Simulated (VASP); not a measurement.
# BaSr3O4 (Pm-3m) in VASP: single point with PBEsol

Aim: the single point of BaSr3O4 with PBEsol.

Everything below comes from runs of VASP 6.6.1. Logs are shortened: lines on timing, memory, paths and dates and some standing lists are left out, and cuts for length are marked.

### 1 The cell of the first run

The structure is cubic, space group Pm-3m (No. 221). The conventional cell has a = 5.328 Å, b = 5.328 Å, c = 5.328 Å, α = 90.00°, β = 90.00°, γ = 90.00°. Within 3.5 Å of Ba (site symmetry m-3m) lie 6 O at 2.66 Å. Sr (site symmetry 4/mmm) has 6 O at 2.66 Å within 3.5 Å. O (site symmetry 4/mmm) has 2 Ba at 2.66 Å and 4 Sr at 2.66 Å within 3.5 Å. O (site symmetry m-3m) has 6 Sr at 2.66 Å within 3.5 Å.

### 2 Single point, PBEsol

Input file INCAR:

```
SYSTEM = BaSr3O4
  PREC = Accurate
  ENCUT = 910
  EDIFF = 1E-6
  ISMEAR = 0
  SIGMA = 0.1
  LREAL = Auto
  LASPH = .TRUE.
  NELM = 120
  ALGO = Normal
  ISIF = 2
  LWAVE = .FALSE.
  LCHARG = .FALSE.
  GGA = PS
  NBANDS = 78
  ISYM = 0
  GGA_COMPAT = .FALSE.
```

Input file KPOINTS:

```
Automatic mesh
0
Gamma
  2 2 2
  0.5 0.5 0.5
```

Input file POSCAR:

```
BaSr3O4
1.0
   -5.3276950000      5.3276950000      0.0000000000
    0.0000000000      5.3276950000     -5.3276950000
   -5.3276950000      0.0000000000     -5.3276950000
Ba Sr O
2 6 8
Direct
    0.7500000000      0.7500000000      0.7500000000
    0.2500000000      0.2500000000      0.2500000000
    0.2500000000      0.7500000000      0.2500000000
    0.7500000000      0.2500000000      0.7500000000
    0.7500000000      0.7500000000      0.2500000000
    0.2500000000      0.2500000000      0.7500000000
    0.7500000000      0.2500000000      0.2500000000
    0.2500000000      0.7500000000      0.7500000000
    0.0000000000      0.5000000000      0.0000000000
    0.5000000000      0.0000000000      0.5000000000
    0.5000000000      0.5000000000      0.0000000000
    0.0000000000      0.0000000000      0.5000000000
    0.5000000000      0.0000000000      0.0000000000
    0.0000000000      0.5000000000      0.5000000000
    0.5000000000      0.5000000000      0.5000000000
    0.0000000000      0.0000000000      0.0000000000
```

Potentials or basis: VASP PAW PBE potentials, release 64 (Ba_sv, Sr_sv, O_h).

Launch:

```
> cat potpaw_PBE.64/Ba_sv/POTCAR potpaw_PBE.64/Sr_sv/POTCAR potpaw_PBE.64/O_h/POTCAR > POTCAR
> mpirun -np 1 vasp_std > vasp.out
```

OUTCAR:

```text
SYSTEM = BaSr3O4
   PREC = Accurate
   ENCUT = 910
   EDIFF = 1E-6
   ISMEAR = 0
   LREAL = Auto
   LASPH = .TRUE.
   NELM = 120
   ISIF = 2
   GGA = PS
   ISYM = 0

 ion  position               nearest neighbor table
   1  0.750  0.750  0.750-   9 2.66  10 2.66  11 2.66  12 2.66  13 2.66  14 2.66   4 3.77   5 3.77
                             8 3.77   3 3.77   5 3.77   7 3.77   4 3.77   6 3.77   7 3.77   3 3.77
   2  0.250  0.250  0.250-   9 2.66  10 2.66  11 2.66  12 2.66  13 2.66  14 2.66   3 3.77   6 3.77
                             7 3.77   4 3.77   6 3.77   8 3.77   3 3.77   5 3.77   8 3.77   4 3.77
   3  0.250  0.750  0.250-  11 2.66  12 2.66  13 2.66  14 2.66  15 2.66  16 2.66   2 3.77   5 3.77
                             8 3.77   1 3.77   6 3.77   8 3.77   2 3.77   6 3.77   7 3.77   1 3.77
   4  0.750  0.250  0.750-  11 2.66  12 2.66  13 2.66  14 2.66  15 2.66  16 2.66   1 3.77   6 3.77
                             7 3.77   2 3.77   5 3.77   7 3.77   1 3.77   5 3.77   8 3.77   2 3.77
   5  0.750  0.750  0.250-   9 2.66  10 2.66  13 2.66  14 2.66  15 2.66  16 2.66   1 3.77   3 3.77
                             7 3.77   1 3.77   4 3.77   8 3.77   2 3.77   4 3.77   7 3.77   2 3.77
   6  0.250  0.250  0.750-   9 2.66  10 2.66  13 2.66  14 2.66  15 2.66  16 2.66   2 3.77   4 3.77
                             8 3.77   2 3.77   3 3.77   7 3.77   1 3.77   3 3.77   8 3.77   1 3.77
   7  0.750  0.250  0.250-   9 2.66  10 2.66  11 2.66  12 2.66  15 2.66  16 2.66   2 3.77   4 3.77
                             5 3.77   1 3.77   4 3.77   6 3.77   1 3.77   3 3.77   5 3.77   2 3.77
   8  0.250  0.750  0.750-   9 2.66  10 2.66  11 2.66  12 2.66  15 2.66  16 2.66   1 3.77   3 3.77
                             6 3.77   2 3.77   3 3.77   5 3.77   2 3.77   4 3.77   6 3.77   1 3.77
   9  0.000  0.500  0.000-   1 2.66   2 2.66   5 2.66   6 2.66   7 2.66   8 2.66
  10  0.500  0.000  0.500-   1 2.66   2 2.66   5 2.66   6 2.66   7 2.66   8 2.66
  11  0.500  0.500  0.000-   1 2.66   2 2.66   3 2.66   4 2.66   7 2.66   8 2.66
  12  0.000  0.000  0.500-   1 2.66   2 2.66   3 2.66   4 2.66   7 2.66   8 2.66
  13  0.500  0.000  0.000-   1 2.66   2 2.66   3 2.66   4 2.66   5 2.66   6 2.66
  14  0.000  0.500  0.500-   1 2.66   2 2.66   3 2.66   4 2.66   5 2.66   6 2.66
  15  0.500  0.500  0.500-   3 2.66   4 2.66   5 2.66   6 2.66   7 2.66   8 2.66
  16  0.000  0.000  0.000-   3 2.66   4 2.66   5 2.66   6 2.66   7 2.66   8 2.66

IMPORTANT INFORMATION: All symmetrisations will be switched off!
NOSYMM: (Re-)initialisation of all symmetry stuff for point group C_1.

----------------------------------------------------------------------------------------

                                     Primitive cell

  volume of cell :     302.4461

  direct lattice vectors                    reciprocal lattice vectors
    -5.327695000  5.327695000  0.000000000    -0.093849216  0.093849216  0.093849216
     0.000000000  5.327695000 -5.327695000     0.093849216  0.093849216 -0.093849216
    -5.327695000  0.000000000 -5.327695000    -0.093849216 -0.093849216 -0.093849216

  length of vectors
     7.534498525  7.534498525  7.534498525     0.162551611  0.162551611  0.162551611

  position of ions in fractional coordinates (direct lattice)
     0.750000000  0.750000000  0.750000000
     0.250000000  0.250000000  0.250000000
     0.250000000  0.750000000  0.250000000
     0.750000000  0.250000000  0.750000000
     0.750000000  0.750000000  0.250000000
     0.250000000  0.250000000  0.750000000
[... 8 lines left out ...]
     0.500000000  0.500000000  0.500000000
     0.000000000  0.000000000  0.000000000

  ion indices of the primitive-cell ions
   primitive index   ion index
                 1           1
                 2           2
                 3           3
                 4           4
                 5           5
                 6           6
[... 8 lines left out ...]
                15          15
                16          16

----------------------------------------------------------------------------------------

 KPOINTS: Automatic mesh

Automatic generation of k-mesh.
 Grid dimensions read from file:
 generate k-points for:    2    2    2

 Generating k-lattice:

  Cartesian coordinates                     Fractional coordinates (reciprocal lattice)
    -0.046924608  0.046924608  0.046924608     0.500000000  0.000000000  0.000000000
     0.046924608  0.046924608 -0.046924608     0.000000000  0.500000000  0.000000000
    -0.046924608 -0.046924608 -0.046924608     0.000000000  0.000000000  0.500000000

  Length of vectors
     0.081275805  0.081275805  0.081275805

  Shift w.r.t. Gamma in fractional coordinates (k-lattice)
     0.500000000  0.500000000  0.500000000

 Subroutine IBZKPT returns following result:
 ===========================================

 Found     16 irreducible k-points:

 Following reciprocal coordinates:
            Coordinates               Weight
  0.250000  0.250000  0.250000      2.000000
  0.250000  0.000000  0.000000      2.000000
  0.000000  0.000000 -0.250000      2.000000
  0.000000  0.250000  0.000000      2.000000
 -0.250000  0.250000  0.250000      2.000000
  0.250000 -0.250000  0.250000      2.000000
[... 8 lines left out ...]
  0.000000  0.250000  0.500000      2.000000
  0.500000  0.250000  0.000000      2.000000
   k-points           NKPTS =     16   k-points in BZ     NKDIM =     16   number of bands    NBANDS=     78
   number of dos      NEDOS =    301   number of ions     NIONS =     16
   total plane-waves  NPLWV = 512000
   dimension x,y,z NGX =    80 NGY =   80 NGZ =   80
   dimension x,y,z NGXF=   160 NGYF=  160 NGZF=  160
   ions per type =               2   6   8
   NGX,Y,Z   is equivalent  to a cutoff of  17.65, 17.65, 17.65 a.u.
   NGXF,Y,Z  is equivalent  to a cutoff of  35.30, 35.30, 35.30 a.u.
 SYSTEM =  BaSr3O4
   PREC   = accura    normal or accurate (medium, high low for compatibility)
   ISTART =      0    job   : 0-new  1-cont  2-samecut
   ICHARG =      2    charge: 1-file 2-atom 10-const
   ISPIN  =      1    spin polarized calculation?
   LNONCOLLINEAR =      F non collinear calculations
   LSORBIT =      F    spin-orbit coupling
   LASPH  =      T    aspherical Exc in radial PAW
   ENCUT  =  910.0 eV  66.88 Ry    8.18 a.u.  18.53 18.53 18.53*2*pi/ulx,y,z
   NELM   =    120;   NELMIN=  2; NELMDL= -5     # of ELM steps
   EDIFF  = 0.1E-05   stopping-criterion for ELM
   LREAL  =      T    real-space projection
   EDIFFG = 0.1E-04   stopping-criterion for IOM
   NSW    =      0    number of steps for IOM
   IBRION =     -1    ionic relax: 0-MD 1-quasi-New 2-CG
   NFREE  =      0    steps in history (QN), initial steepest desc. (CG)
   ISIF   =      2    stress and relaxation
   ISYM   =      0    0-nonsym 1-usesym 2-fastsym
   POTIM  = 0.5000    time-step for ionic-motion
   TEBEG  =    0.0;   TEEND  =   0.0 temperature during run
   PSTRESS=    0.0 pullay stress
   NELECT =     128.0000    total number of electrons
   NUPDOWN=      -1.0000    fix difference up-down
   EMIN   =  10.00;   EMAX   =-10.00  energy-range for DOS
   EFERMI =   0.00;   METHOD = LEGACY
   ISMEAR =     0;   SIGMA  =   0.10  broadening in eV -4-tet -1-fermi 0-gaus
   EFERMI_NEDOS =   21; number of points for ismear=-14 and -15
   IALGO  =     38    algorithm
   IMIX   =      4    mixing-type and parameters
     AMIX     =   0.40;   BMIX     =  1.00
     AMIX_MAG =   1.60;   BMIX_MAG =  1.00
  volume/ion in A,a.u.               =      18.90       127.56
  Fermi-wavevector in a.u.,A,eV,Ry     =   1.229123  2.322706 20.554923  1.510744
  Thomas-Fermi vector in A             =   2.364023
   LORBIT       =      0    0 simple, 1 ext, 2 COOP (PROOUT), +10 PAW based schemes
   GGA     = PS    functional components
   LHFCALC =     F    Hartree Fock is set to
   AEXX    =    0.0000 exact exchange contribution
   IVDW    =     0    specifies the selected vdW correction
   LEPSILON=     F    determine dielectric tensor
   LRPA    =     F    only Hartree local field effects (RPA)
 non-spin polarized calculation
 Gauss-broadening in eV      SIGMA  =   0.10
  energy-cutoff  :      910.00
  volume of cell :      302.45
 maximum number of plane-waves:     18849
 NGX is ok and might be reduce to    80
   NGX = 37   NGY = 37   NGZ = 37

 number of electron     127.9999996 magnetization

 Free energy of the ion-electron system (eV)
  ---------------------------------------------------
  ext. energy  EPLUGINS =         0.00000000
  ---------------------------------------------------
  free energy    TOTEN  =       -99.82179182 eV

  energy without entropy =      -99.82179182  energy(sigma->0) =      -99.82179182

 E-fermi :   2.1702     XC(G=0):  -9.9389

 val. band max:        1.6854261141   @ k =   0.0000   0.2500   0.0000
 cond. band min:       4.8359933884   @ k =   0.2500   0.2500   0.2500
 fundamental gap:      3.1505672743
 Fermi energy:         2.1702397650

 k-point     1 :       0.2500    0.2500    0.2500
  band No.  band energies     occupation
      1     -31.2565      2.00000
      2     -31.2139      2.00000
      3     -31.2013      2.00000
      4     -31.2013      2.00000
      5     -31.1829      2.00000
      6     -31.1829      2.00000
[... 68 lines left out ...]
     75       7.4829      0.00000
     76       8.0945      0.00000

 k-point     2 :       0.2500    0.0000    0.0000
  band No.  band energies     occupation
      1     -31.2565      2.00000
      2     -31.2139      2.00000
      3     -31.2013      2.00000
      4     -31.2013      2.00000
      5     -31.1829      2.00000
      6     -31.1829      2.00000
[... 68 lines left out ...]
     75       7.4829      0.00000
     76       8.0945      0.00000

 k-point     3 :       0.0000    0.0000   -0.2500
  band No.  band energies     occupation
      1     -31.2565      2.00000
      2     -31.2139      2.00000
      3     -31.2013      2.00000
      4     -31.2013      2.00000
      5     -31.1829      2.00000
      6     -31.1829      2.00000
[... 1016 lines left out ...]
     75       7.7022      0.00000
     76       7.8590      0.00000

 k-point    16 :       0.5000    0.2500    0.0000
  band No.  band energies     occupation
      1     -31.2379      2.00000
      2     -31.2228      2.00000
      3     -31.2020      2.00000
      4     -31.2003      2.00000
      5     -31.1938      2.00000
      6     -31.1823      2.00000
[... 68 lines left out ...]
     75       7.7022      0.00000
     76       7.8597      0.00000
 [bands above 76 left out]

------------------------ aborting loop because EDIFF is reached ----------------------------------------

  FORCE on cell =-STRESS in cart. coord.  units (eV):
  Direction    XX          YY          ZZ          XY          YZ          ZX
  --------------------------------------------------------------------------------------
  -------------------------------------------------------------------------------------
  Total       -6.6275085     -6.6275631     -6.6275064     -0.0000131     -0.0000332      0.0000022
  in kB      -35.1085440    -35.1088332    -35.1085329     -0.0000693     -0.0001761      0.0000116
  external PRESSURE =     -35.1086367 kB  Pullay stress =       0.0000000 kB

 VOLUME and BASIS-vectors are now :
 -----------------------------------------------------------------------------
  energy-cutoff  :      910.00
  volume of cell :      302.45
      direct lattice vectors                 reciprocal lattice vectors
    -5.327695000  5.327695000  0.000000000    -0.093849216  0.093849216  0.093849216
     0.000000000  5.327695000 -5.327695000     0.093849216  0.093849216 -0.093849216
    -5.327695000  0.000000000 -5.327695000    -0.093849216 -0.093849216 -0.093849216

 POSITION                                       TOTAL-FORCE (eV/Angst)
 -----------------------------------------------------------------------------------
     -7.99154      7.99154     -7.99154        -0.000008     -0.000004     -0.000003
     -2.66385      2.66385     -2.66385         0.000011      0.000009      0.000002
     -2.66385      5.32770     -5.32770         0.000004      0.000006     -0.000001
     -7.99154      5.32770     -5.32770        -0.000006     -0.000008     -0.000004
     -5.32770      7.99154     -5.32770         0.000006      0.000002     -0.000001
     -5.32770      2.66385     -5.32770        -0.000005     -0.000003      0.000002
[... 8 lines left out ...]
     -5.32770      5.32770     -5.32770        -0.000006      0.000003     -0.000006
      0.00000      0.00000      0.00000         0.000000     -0.000008      0.000013
 -----------------------------------------------------------------------------------
    total drift:                                0.000004     -0.000003     -0.000010

  FREE ENERGIE OF THE ION-ELECTRON SYSTEM (eV)
  ---------------------------------------------------
  free  energy   TOTEN  =       -99.8217918204 eV

  energy  without entropy=      -99.8217918204  energy(sigma->0) =      -99.82179182
```

Wall time 28 min (1 thread of Intel Xeon Platinum 8559C (Emerald Rapids), shared host); peak memory 1.3 GiB.

What came out:

```yaml
Free_energy: -99.8218 eV
Pressure: -3.5 GPa
Band_gap_on_the_k_mesh: 3.15 eV
```

Levels at points of the mesh, in eV from the valence-band top:
```tsv
k point	band 60	band 61	band 62	band 63	band 64	band 65	band 66	band 67	band 68	band 69
(0.25, 0.25, 0.25)	-0.50	-0.50	-0.03	0.00	0.00	3.15	3.15	3.16	3.81	5.35
```

Caveat: the cutoff is under 1.25 times the usual one of these potentials, so pressure, stress and relaxed cells hold a basis-set (Pulay) error; the cell stands under tension; the PAW data sets were made with another functional, which shifts forces and pressure a little; spin-orbit coupling is left out, which moves the levels of the heavy elements; a shifted mesh leaves out Γ, where band edges can lie. A k mesh can miss the band edges.
